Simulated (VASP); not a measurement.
The system is SrAl2H2.

```
Sr Al H
1.0
     4.52530    0.00000    0.00000
    -2.26265    3.91902    0.00000
     0.00000    0.00000    4.72140
Sr Al H
1 2 2
Direct
  0.00000 0.00000 0.00000
  0.33333 0.66667 0.45890
  0.66667 0.33333 0.54110
  0.33333 0.66667 0.09760
  0.66667 0.33333 0.90240
```

```yaml
Program: VASP 6.6.1
Task: relaxation of cell and atoms
Functional: PBEsol
Potentials_or_basis: VASP PAW PBE potentials, release 64 (Sr_sv, Al, H)
Cutoff: 600 eV
k_mesh: 5 × 5 × 4
Occupations: fermi-dirac, width 0.15 eV
Spin: no spin polarisation
```

At the start: pressure -1.2 GPa; volume 16.75 Å³/atom.

Task: Where does the relaxation end?

Result: Over 12 steps the energy falls by 4.9 meV/atom and the volume is 16.02 Å³/atom (-4.3 %); space group P-3m1 (No. 164, to 0.1 Å) before and after.

The path:
```tsv
step	energy change (eV)	largest force (eV/Å)	pressure (GPa)	volume (Å³)
1	0.0000	0.1924	-1.24	83.73
2	-0.0129	0.0957	-0.46	82.17
3	-0.0151	0.0646	0.02	81.28
4	-0.0178	0.0712	0.04	81.10
5	-0.0220	0.0955	0.10	80.54
6	-0.0222	0.1022	0.12	80.40
7	-0.0232	0.0849	-0.18	80.48
8	-0.0233	0.0698	-0.13	80.46
9	-0.0242	0.0450	-0.01	80.22
10	-0.0246	0.0140	0.13	79.92
11	-0.0247	0.0069	-0.07	80.19
12	-0.0247	0.0007	0.00	80.09
```

Final structure:
```xyz
5
Lattice="4.5025 0.0000 0.0000 -2.2512 3.8992 0.0000 0.0000 0.0000 4.5620" Properties=species:S:1:pos:R:3 pbc="T T T"
Sr    0.0000    0.0000    0.0000
Al    0.0000    2.5995    2.1128
Al    2.2512    1.2997    2.4493
H     0.0000    2.5995    0.3823
H     2.2512    1.2997    4.1797
```

Caveat: the PAW data sets were made with another functional, which shifts forces and pressure a little.

The PBEsol cell relaxation behind this (5 atoms in its input) took 73 s of wall time on one MPI rank of Intel Xeon 6975P-C (Granite Rapids). Command: `mpirun -np 1 vasp_std > vasp.out`. The host was shared with other jobs.
